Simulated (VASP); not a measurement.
# Th (Im-3m) in VASP: a series of runs, part 2 of 2

VASP 6.6.1.

## Step 4: Single point, PBE

The input, INCAR:

```
PREC = Accurate
ENCUT = 250
EDIFF = 1E-6
ISMEAR = -1
SIGMA = 0.1
LREAL = False
LASPH = True
NELM = 100
ALGO = Normal
ISIF = 2
LWAVE = False
LCHARG = False
GGA = PE
ADDGRID = False
```

The input, KPOINTS:

```
regular mesh
0
Gamma
  10 10 10
```

The input, POSCAR:

```
Th
1.0
   -2.0550000000      2.0550000000      2.0550000000
    2.0550000000     -2.0550000000      2.0550000000
    2.0550000000      2.0550000000     -2.0550000000
Th
1
Direct
    0.0000000000      0.0000000000      0.0000000000
```

Potentials or basis: VASP PAW PBE potentials, release 64 (Th).

On the command line:

```
cat potpaw_PBE.64/Th/POTCAR > POTCAR
mpirun -np 1 vasp_std > vasp.out
```

OUTCAR:

```text
PREC = Accurate
   ENCUT = 250
   EDIFF = 1E-6
   ISMEAR = -1
   LREAL = False
   LASPH = True
   NELM = 100
   ISIF = 2
   GGA = PE

 Found     47 irreducible k-points:

 Following reciprocal coordinates:
            Coordinates               Weight
  0.000000  0.000000  0.000000      1.000000
  0.100000  0.000000  0.000000     12.000000
  0.200000  0.000000  0.000000     12.000000
  0.300000  0.000000  0.000000     12.000000
  0.400000  0.000000  0.000000     12.000000
  0.500000  0.000000  0.000000      6.000000
   k-points           NKPTS =     47   k-points in BZ     NKDIM =     47   number of bands    NBANDS=     10
   number of dos      NEDOS =    301   number of ions     NIONS =      1
   total plane-waves  NPLWV =   5832
   dimension x,y,z NGX =    18 NGY =   18 NGZ =   18
   dimension x,y,z NGXF=    36 NGYF=   36 NGZF=   36
   ions per type =               1
   NGX,Y,Z   is equivalent  to a cutoff of   8.41,  8.41,  8.41 a.u.
   NGXF,Y,Z  is equivalent  to a cutoff of  16.81, 16.81, 16.81 a.u.
 SYSTEM =  unknown system
   PREC   = accura    normal or accurate (medium, high low for compatibility)
   ISTART =      0    job   : 0-new  1-cont  2-samecut
   ICHARG =      2    charge: 1-file 2-atom 10-const
   ISPIN  =      1    spin polarized calculation?
   LNONCOLLINEAR =      F non collinear calculations
   LSORBIT =      F    spin-orbit coupling
[... 62 lines left out ...]
      3      -9.6299      2.00000
      4      -9.6299      2.00000
      5       2.3634      2.00000
      6       8.1384      0.00001
      7       8.1384      0.00001
      8       8.2396      0.00000
      9       8.2403      0.00000
     10       8.2403      0.00000
[... 53 lines left out ...]
 k-point     6 :       0.5000    0.0000    0.0000
  band No.  band energies     occupation
      1     -32.5171      2.00000
      2     -11.5161      2.00000
      3     -10.2345      2.00000
      4      -9.6603      2.00000
      5       4.2288      2.00000
      6       6.2401      1.99797
      7       8.1741      0.00001
      8       8.4941      0.00000
      9       8.9785      0.00000
     10       9.6540      0.00000

 [... further k-points ...]

------------------------ aborting loop because EDIFF is reached ----------------------------------------

  FORCE on cell =-STRESS in cart. coord.  units (eV):
  Direction    XX          YY          ZZ          XY          YZ          ZX
  --------------------------------------------------------------------------------------
  -------------------------------------------------------------------------------------
  Total       -0.6142936     -0.6142936     -0.6142936      0.0000000      0.0000000     -0.0000000
  in kB      -28.3524840    -28.3524840    -28.3524840      0.0000000      0.0000000     -0.0000000
  external PRESSURE =     -28.3524840 kB  Pullay stress =       0.0000000 kB

 VOLUME and BASIS-vectors are now :
 -----------------------------------------------------------------------------
  energy-cutoff  :      250.00
  volume of cell :       34.71
      direct lattice vectors                 reciprocal lattice vectors
    -2.055000000  2.055000000  2.055000000     0.000000000  0.243309002  0.243309002
     2.055000000 -2.055000000  2.055000000     0.243309002  0.000000000  0.243309002
     2.055000000  2.055000000 -2.055000000     0.243309002  0.243309002  0.000000000

 POSITION                                       TOTAL-FORCE (eV/Angst)
 -----------------------------------------------------------------------------------
      0.00000      0.00000      0.00000        -0.000000      0.000000      0.000000
 -----------------------------------------------------------------------------------
    total drift:                                0.000000      0.000000      0.000000

  FREE ENERGIE OF THE ION-ELECTRON SYSTEM (eV)
  ---------------------------------------------------
  free  energy   TOTEN  =        -7.3155085589 eV

  energy  without entropy=       -7.2450797031  energy(sigma->0) =       -7.28029413
```

OSZICAR:

```text
N       E                     dE             d eps       ncg     rms          rms(c)
DAV:   1     0.726639789157E+02    0.72664E+02   -0.34755E+03   940   0.646E+02
DAV:   2    -0.377712125459E+01   -0.76441E+02   -0.74924E+02  1204   0.198E+02
DAV:   3    -0.822482402900E+01   -0.44477E+01   -0.43321E+01  1372   0.506E+01
DAV:   4    -0.832990199191E+01   -0.10508E+00   -0.10470E+00  1504   0.869E+00
DAV:   5    -0.833322533606E+01   -0.33233E-02   -0.33220E-02  1442   0.112E+00    0.202E+01
DAV:   6    -0.749721320938E+01    0.83601E+00   -0.14101E+00  1310   0.819E+00    0.135E+01
DAV:   7    -0.733803046077E+01    0.15918E+00   -0.15962E+00  1426   0.859E+00    0.412E+00
DAV:   8    -0.733130830100E+01    0.67222E-02   -0.38849E-01  1230   0.476E+00    0.867E-01
DAV:   9    -0.731553812935E+01    0.15770E-01   -0.89409E-02  1222   0.227E+00    0.199E-01
DAV:  10    -0.731551713656E+01    0.20993E-04   -0.17120E-03  1400   0.364E-01    0.451E-02
DAV:  11    -0.731550759426E+01    0.95423E-05   -0.11264E-04  1536   0.932E-02    0.208E-02
DAV:  12    -0.731550861775E+01   -0.10235E-05   -0.19535E-06  1482   0.131E-02    0.209E-03
DAV:  13    -0.731550855890E+01    0.58851E-07   -0.33489E-08   796   0.164E-03
   1 F= -.73155086E+01 E0= -.72802941E+01  d E =-.704289E-01
```

stdout:

```text
POSCAR found type information on POSCAR Th
 POSCAR found :  1 types and       1 ions
 scaLAPACK will be used
 LDA part: xc-table for (Slater+PW92), standard interpolation
 POSCAR, INCAR and KPOINTS ok, starting setup
 FFT: planning ... GRIDC
 FFT: planning ... GRID_SOFT
 FFT: planning ... GRID
 WAVECAR not read
 entering main loop
```

It took 7.7 s on 1 thread of Intel Xeon Platinum 8259CL at 2.50GHz (Skylake/Cascade Lake), shared host; peak memory 0.12 GiB.

These settings aren't checked as converged: the numbers below hold their error.

What came out:

| Quantity | Value |
| --- | --- |
| Free energy | -7.3155 eV |
| Band gap on the k mesh | none (metal or under the smearing width) |

Caveat: the cutoff is under 1.25 times the usual one of these potentials, so pressure, stress and relaxed cells hold a basis-set (Pulay) error; spin-orbit coupling is left out, which moves the levels of the heavy elements.
